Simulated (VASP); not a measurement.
# CaSe: convergence, density of states

CaSe, Fm-3m (no. 225), 2 atoms in the cell. RevPBE; PAW potentials Se, Ca_sv (PBE set). VASP 6.6.1.

Wanted: density of states by 0.5 eV bins within 8 %; centre of the states within 12 eV below the valence top within 0.03 eV.

What the run is for: density of states; Accuracy asked: standard; k mesh of the density: 7 × 7 × 7.

POSCAR:
```
CaSe
1.0
    0.0000000000      2.9560000000      2.9560000000
    2.9560000000      0.0000000000      2.9560000000
    2.9560000000      2.9560000000      0.0000000000
Se Ca
1 1
Direct
    0.5000000000      0.5000000000      0.5000000000
    0.0000000000      0.0000000000      0.0000000000
```

The series start from Plane-wave cutoff (eV): 300; k-point mesh: 11 × 11 × 11; Energy points (NEDOS): 2001; Occupations for the DOS: ISMEAR=-5; Electronic threshold (eV): 1e-6; Precision mode (PREC): Accurate. Each series keeps the choices made before it, and each single choice may use up half of a tolerance. Times cover all steps of a run.

## Plane-wave cutoff (eV)

| Plane-wave cutoff (eV) | Density of states by 0.5 eV bins, largest deviation against the largest value | Centre of the states within 12 eV below the valence top (eV) | Time (s) |
|---|---|---|---|
| 210 | 0.84 % | -4.035 | 17 |
| 260 | 0.29 % | -4.037 | 22 |
| 300 | 0.21 % | -4.041 | 24 |
| 340 | 0.26 % | -4.049 | 38 |
| 420 | 0.04 % | -4.059 | 40 |
| 520 (reference) | 0 % | -4.060 | 44 |

Chosen: 340, the loosest value from which every tighter one stays within half of the tolerance.

## k-point mesh

| k-point mesh | Density of states by 0.5 eV bins, largest deviation against the largest value | Centre of the states within 12 eV below the valence top (eV) | Time (s) |
|---|---|---|---|
| 5 × 5 × 5 | 4.6 % | -3.962 | 21 |
| 6 × 6 × 6 | 6.3 % | -3.995 | 23 |
| 7 × 7 × 7 | 6.4 % | -3.998 | 24 |
| 9 × 9 × 9 | 2.8 % | -3.953 | 28 |
| 11 × 11 × 11 | 2.4 % | -4.049 | 38 |
| 13 × 13 × 13 | 2.5 % | -3.983 | 44 |
| 16 × 16 × 16 | 2 % | -3.997 | 66 |
| 19 × 19 × 19 | 0.72 % | -4.016 | 100 |
| 24 × 24 × 24 (reference) | 0 % | -4.091 | 154 |

Chosen: 24 × 24 × 24; the next looser run is off by more than half of the tolerance, so convergence isn't shown beyond this value.

## Energy points (NEDOS)

| Energy points (NEDOS) | Density of states by 0.5 eV bins, largest deviation against the largest value | Centre of the states within 12 eV below the valence top (eV) | Time (s) |
|---|---|---|---|
| 301 | 13 % | -4.536 | 156 |
| 501 | 4 % | -4.353 | 170 |
| 1001 | 1.5 % | -4.244 | 162 |
| 2001 | 0.51 % | -4.091 | 154 |
| 4001 (reference) | 0 % | -4.029 | 164 |

Chosen: 4001; the next looser run is off by more than half of the tolerance, so convergence isn't shown beyond this value.

## Occupations for the DOS

| Occupations for the DOS | Density of states by 0.5 eV bins, largest deviation against the largest value | Centre of the states within 12 eV below the valence top (eV) | Time (s) |
|---|---|---|---|
| ISMEAR=-5 | 0 % | -4.029 | 164 |
| ISMEAR=-4 | 0 % | -4.029 | 164 |
| ISMEAR=0 SIGMA=0.05 | 1.1 % | -3.995 | 163 |
| ISMEAR=0 SIGMA=0.1 | 2 % | -3.996 | 157 |
| ISMEAR=-15 SIGMA=0.025 | 0 % | -4.029 | 161 |

Chosen: ISMEAR=-5; no other choice that stays within half of the tolerance saves 30 % of the time.

## Electronic threshold (eV)

| Electronic threshold (eV) | Density of states by 0.5 eV bins, largest deviation against the largest value | Centre of the states within 12 eV below the valence top (eV) | Time (s) |
|---|---|---|---|
| 0.001 | 0.041 % | -4.033 | 128 |
| 0.0001 | 0.11 % | -4.030 | 134 |
| 1e-5 | 0 % | -4.030 | 165 |
| 1e-6 (reference) | 0 % | -4.029 | 164 |

Chosen: 0.001.

## Precision mode (PREC)

| Precision mode (PREC) | Density of states by 0.5 eV bins, largest deviation against the largest value | Centre of the states within 12 eV below the valence top (eV) | Time (s) |
|---|---|---|---|
| Normal | 0 % | -4.029 | 63 |
| Accurate (reference) | 0 % | -4.033 | 128 |

Chosen: Normal.

## All choices together

| Input | Density of states by 0.5 eV bins, largest deviation against the largest value | Centre of the states within 12 eV below the valence top (eV) | Time (s) |
|---|---|---|---|
| defaults for smearing, thresholds and mesh (naive) | 32 % | -3.963 | 12 |
| chosen settings | 0.33 % | -4.029 | 63 |
| reference settings throughout | 0 % | -4.021 | 202 |

The chosen settings stay within the tolerance of the reference run, but the reference itself isn't shown to be converged in: k-point mesh, Energy points (NEDOS).

## The input

INCAR.step1:
```
SYSTEM = CaSe
GGA      = RE             ! functional
ISMEAR   = 0              ! smearing method
SIGMA    = 0.03           ! smearing width, eV
LWAVE    = .False.        ! write WAVECAR
LCHARG   = .True.         ! write CHGCAR
NBANDS   = 24             ! bands
PREC     = Normal         ! precision mode
LASPH    = .True.         ! aspherical terms in the spheres
LREAL    = .False.        ! projectors in reciprocal space
ALGO     = Normal         ! electronic algorithm
EDIFF    = 0.001          ! SCF threshold, eV
NELM     = 120            ! most SCF steps
GGA_COMPAT= .False.      
ENCUT    = 340            ! plane-wave cutoff, eV
EFERMI   = MIDGAP        
```

INCAR.step2, as INCAR.step1 but for:
```
- ISMEAR = 0
- SIGMA = 0.03
- LCHARG = .True.
+ ISMEAR = -5
+ LCHARG = .False.
+ NEDOS = 4001
+ LORBIT = 11
+ EMIN = -13.3911
+ EMAX = 11.6089
+ ICHARG = 11
```

KPOINTS.step1:
```
k-points
0
Gamma
  7 7 7
```

KPOINTS.step2:
```
Automatic mesh
0
Gamma
  24 24 24
  0 0 0
```

Commands (each step's output is kept before the next begins):
```
cat potpaw_PBE.64/Se/POTCAR potpaw_PBE.64/Ca_sv/POTCAR > POTCAR
cp INCAR.step1 INCAR
cp KPOINTS.step1 KPOINTS
mpirun -np 1 vasp_std > vasp.out
cp INCAR.step2 INCAR
cp KPOINTS.step2 KPOINTS
mpirun -np 1 vasp_std > vasp.out
```

The chosen input took VASP 6.6.1 63 s on 1 core (Intel Xeon Platinum 8124M @ 3.00GHz (Skylake/Cascade Lake)), a shared host.

## An input that fails: broadening that wipes out the structure, with further changes

It runs to its end, but against the unchanged starting input it is off by 30 % in the density of states by 0.5 eV bins, 0.065 eV in the centre of the states within 12 eV below the valence top.

Changes against the starting input:
```
(step 2)
- ISMEAR = -5
- NELM = 120
+ ISMEAR = 0
+ NELM = 76
+ SIGMA = 0.5
```
